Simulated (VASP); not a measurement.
# CdAu (Pm-3m) in VASP: single point with r2SCAN

Aim: the single point of CdAu with r2SCAN.

Everything below comes from runs of VASP 6.6.1. Logs are shortened: lines on timing, memory, paths and dates and some standing lists are left out, and cuts for length are marked.

### 1 The structure

Symmetry: Pm-3m, No. 221, cubic system. Conventional cell: a = 3.340 Å, b = 3.340 Å, c = 3.340 Å, α = 90.00°, β = 90.00°, γ = 90.00°. Cd (site symmetry m-3m) is surrounded by 8 Au at 2.89 Å. Au (site symmetry m-3m) has 8 Cd at 2.89 Å as nearest neighbours.

### 2 Single point, r2SCAN

POSCAR reads:

```
CdAu
1.0
    3.3400000000      0.0000000000      0.0000000000
    0.0000000000      3.3400000000      0.0000000000
    0.0000000000      0.0000000000      3.3400000000
Cd Au
1 1
Direct
    0.5000000000      0.5000000000      0.5000000000
    0.0000000000      0.0000000000      0.0000000000
```

INCAR.step1 reads:

```
PREC = Accurate ; ENCUT = 520
ISMEAR = 0 ; SIGMA = 0.15
LREAL = False ; LASPH = True
NELM = 60 ; NBANDS = 18
GGA = PE ; ALGO = Normal
EDIFF = 1E-4 ; LWAVE = True
LCHARG = False
```

INCAR.step2 reads:

```
PREC = Accurate ; ENCUT = 520
EDIFF = 1E-6 ; ISMEAR = 0
SIGMA = 0.15 ; LREAL = False
LASPH = True ; NELM = 60
ALGO = Normal ; ISIF = 2
LWAVE = False ; LCHARG = False
METAGGA = R2SCAN ; LMIXTAU = True
NBANDS = 18 ; ISTART = 1
```

KPOINTS reads:

```
regular mesh
0
Gamma
  14 14 14
```

Potentials or basis: VASP PAW PBE potentials, release 64 (Cd, Au).

Launch:

```bash
> cat potpaw_PBE.64/Cd/POTCAR potpaw_PBE.64/Au/POTCAR > POTCAR
> cp INCAR.step1 INCAR
> mpirun -np 1 vasp_std > vasp.out
> cp INCAR.step2 INCAR
> mpirun -np 1 vasp_std > vasp.out
```

OUTCAR:

```text
PREC = Accurate
   ENCUT = 520
   EDIFF = 1E-6
   ISMEAR = 0
   LREAL = False
   LASPH = True
   NELM = 60
   ISIF = 2
   METAGGA = R2SCAN
   ISTART = 1

 ion  position               nearest neighbor table
   1  0.500  0.500  0.500-   2 2.89   2 2.89   2 2.89   2 2.89   2 2.89   2 2.89   2 2.89   2 2.89

   2  0.000  0.000  0.000-   1 2.89   1 2.89   1 2.89   1 2.89   1 2.89   1 2.89   1 2.89   1 2.89

  LATTYP: Found a simple cubic cell.
 ALAT       =     3.3400000000

  Lattice vectors:

 A1 = (   3.3400000000,   0.0000000000,   0.0000000000)
 A2 = (   0.0000000000,   3.3400000000,   0.0000000000)
 A3 = (   0.0000000000,   0.0000000000,   3.3400000000)

Analysis of symmetry for initial positions (statically):
=====================================================================
 Subroutine PRICEL returns:
 Original cell was already a primitive cell.

 Routine SETGRP: Setting up the symmetry group for a
 simple cubic supercell.

 Subroutine GETGRP returns: Found 48 space group operations
 (whereof 48 operations were pure point group operations)
 out of a pool of 48 trial point group operations.

The static configuration has the point symmetry O_h .

Analysis of symmetry for dynamics (positions and initial velocities):
=====================================================================
 Subroutine PRICEL returns:
 Original cell was already a primitive cell.

 Routine SETGRP: Setting up the symmetry group for a
 simple cubic supercell.

 Subroutine GETGRP returns: Found 48 space group operations
 (whereof 48 operations were pure point group operations)
 out of a pool of 48 trial point group operations.

The dynamic configuration has the point symmetry O_h .

 Subroutine INISYM returns: Found 48 space group operations
 (whereof 48 operations are pure point group operations),
 and found     1 'primitive' translations

----------------------------------------------------------------------------------------

                                     Primitive cell

  volume of cell :      37.2597

  direct lattice vectors                    reciprocal lattice vectors
     3.340000000  0.000000000  0.000000000     0.299401198  0.000000000  0.000000000
     0.000000000  3.340000000  0.000000000     0.000000000  0.299401198  0.000000000
     0.000000000  0.000000000  3.340000000     0.000000000  0.000000000  0.299401198

[... 75 lines left out ...]
   ISTART =      1    job   : 0-new  1-cont  2-samecut
   ICHARG =      0    charge: 1-file 2-atom 10-const
   ISPIN  =      1    spin polarized calculation?
   LNONCOLLINEAR =      F non collinear calculations
   LSORBIT =      F    spin-orbit coupling
   LASPH  =      T    aspherical Exc in radial PAW
   ENCUT  =  520.0 eV  38.22 Ry    6.18 a.u.   6.21  6.21  6.21*2*pi/ulx,y,z
   NELM   =     60;   NELMIN=  2; NELMDL=  0     # of ELM steps
   EDIFF  = 0.1E-05   stopping-criterion for ELM
   LREAL  =      F    real-space projection
   EDIFFG = 0.1E-04   stopping-criterion for IOM
   NSW    =      0    number of steps for IOM
   IBRION =     -1    ionic relax: 0-MD 1-quasi-New 2-CG
   NFREE  =      0    steps in history (QN), initial steepest desc. (CG)
   ISIF   =      2    stress and relaxation
   ISYM   =      2    0-nonsym 1-usesym 2-fastsym
   POTIM  = 0.5000    time-step for ionic-motion
   TEBEG  =    0.0;   TEEND  =   0.0 temperature during run
   PSTRESS=    0.0 pullay stress
   NELECT =      23.0000    total number of electrons
   NUPDOWN=      -1.0000    fix difference up-down
   EMIN   =  10.00;   EMAX   =-10.00  energy-range for DOS
   EFERMI =   0.00;   METHOD = LEGACY
   ISMEAR =     0;   SIGMA  =   0.15  broadening in eV -4-tet -1-fermi 0-gaus
   EFERMI_NEDOS =   21; number of points for ismear=-14 and -15
   IALGO  =     38    algorithm
   IMIX   =      4    mixing-type and parameters
     AMIX     =   0.40;   BMIX     =  1.00
     AMIX_MAG =   1.60;   BMIX_MAG =  1.00
  volume/ion in A,a.u.               =      18.63       125.72
  Fermi-wavevector in a.u.,A,eV,Ry     =   1.393919  2.634126 26.436271  1.943011
  Thomas-Fermi vector in A             =   2.517519
   LORBIT       =      0    0 simple, 1 ext, 2 COOP (PROOUT), +10 PAW based schemes
   METAGGA = R2SCAN    functional components
   LHFCALC =     F    Hartree Fock is set to
   AEXX    =    0.0000 exact exchange contribution
   IVDW    =     0    specifies the selected vdW correction
   LEPSILON=     F    determine dielectric tensor
   LRPA    =     F    only Hartree local field effects (RPA)
 non-spin polarized calculation
 Gauss-broadening in eV      SIGMA  =   0.15
  energy-cutoff  :      520.00
  volume of cell :       37.26
 maximum number of plane-waves:      1024
 NGX is ok and might be reduce to    28
   NGX = 13   NGY = 13   NGZ = 13

 number of electron      23.0000002 magnetization

 Free energy of the ion-electron system (eV)
  ---------------------------------------------------
  ext. energy  EPLUGINS =         0.00000000
  ---------------------------------------------------
  free energy    TOTEN  =       -71.08833632 eV

  energy without entropy =      -71.08185146  energy(sigma->0) =      -71.08509389

 E-fermi :   6.1397     XC(G=0): -12.8613

 val. band max:        6.1025289060   @ k =   0.3571   0.2857   0.0714
 cond. band min:       6.1835657764   @ k =   0.2857   0.0714   0.0714
 fundamental gap:      0.0810368704
 Fermi energy:         6.1396972977

 k-point     1 :       0.0000    0.0000    0.0000
  band No.  band energies     occupation
      1      -3.7970      2.00000
      2      -3.7970      2.00000
      3      -3.7907      2.00000
      4      -3.0705      2.00000
      5      -3.0705      2.00000
      6      -3.0705      2.00000
[... 481 lines left out ...]
      5      -3.0924      2.00000
      6      -0.9090      2.00000
[... 10 lines left out ...]
     17      19.8077      0.00000
     18      20.3612      0.00000

 [... further k-points ...]
[... 5 lines left out ...]
  --------------------------------------------------------------------------------------
  -------------------------------------------------------------------------------------
  Total        0.4360883      0.4360883      0.4360883      0.0000000     -0.0000000      0.0000000
  in kB       18.7519157     18.7519157     18.7519157      0.0000000     -0.0000000      0.0000000
  external PRESSURE =      18.7519157 kB  Pullay stress =       0.0000000 kB

 VOLUME and BASIS-vectors are now :
 -----------------------------------------------------------------------------
  energy-cutoff  :      520.00
  volume of cell :       37.26
      direct lattice vectors                 reciprocal lattice vectors
     3.340000000  0.000000000  0.000000000     0.299401198  0.000000000  0.000000000
     0.000000000  3.340000000  0.000000000     0.000000000  0.299401198  0.000000000
     0.000000000  0.000000000  3.340000000     0.000000000  0.000000000  0.299401198

 POSITION                                       TOTAL-FORCE (eV/Angst)
 -----------------------------------------------------------------------------------
      1.67000      1.67000      1.67000         0.000000      0.000000      0.000000
      0.00000      0.00000      0.00000         0.000000      0.000000      0.000000
 -----------------------------------------------------------------------------------
    total drift:                                0.000000      0.000000      0.000000

  FREE ENERGIE OF THE ION-ELECTRON SYSTEM (eV)
  ---------------------------------------------------
  free  energy   TOTEN  =       -71.0883363158 eV

  energy  without entropy=      -71.0818514620  energy(sigma->0) =      -71.08509389
```

Run time: 3.2 min. Hardware: 1 thread of Intel Xeon Platinum 8375C at 2.90GHz (Ice Lake), shared host; peak memory 0.23 GiB.

Results:

* Free energy: -71.0883 eV
* Pressure: 1.9 GPa
* Band gap on the k mesh: none (metal or under the smearing width)

Levels at points of the mesh, in eV from the Fermi level:
| k point | band 8 | band 9 | band 10 | band 11 | band 12 | band 13 | band 14 | band 15 |
| --- | --- | --- | --- | --- | --- | --- | --- | --- |
| (0.00, 0.00, 0.00) | -5.28 | -3.94 | -3.94 | -3.94 | 5.07 | 5.07 | 5.07 | 8.49 |
| (0.50, 0.00, 0.00) | -4.91 | -4.89 | -4.89 | -4.15 | -2.86 | 10.81 | 10.81 | 11.38 |
| (0.50, 0.50, 0.00) | -4.13 | -4.13 | -3.53 | -1.61 | -1.61 | 0.30 | 2.56 | 11.58 |
| (0.50, 0.50, 0.50) | -6.02 | -3.49 | -3.49 | 1.95 | 2.54 | 4.00 | 4.00 | 4.00 |

Caveat: the PAW data sets were made with another functional, which shifts forces and pressure a little; the cell was measured hot, at 673 K.
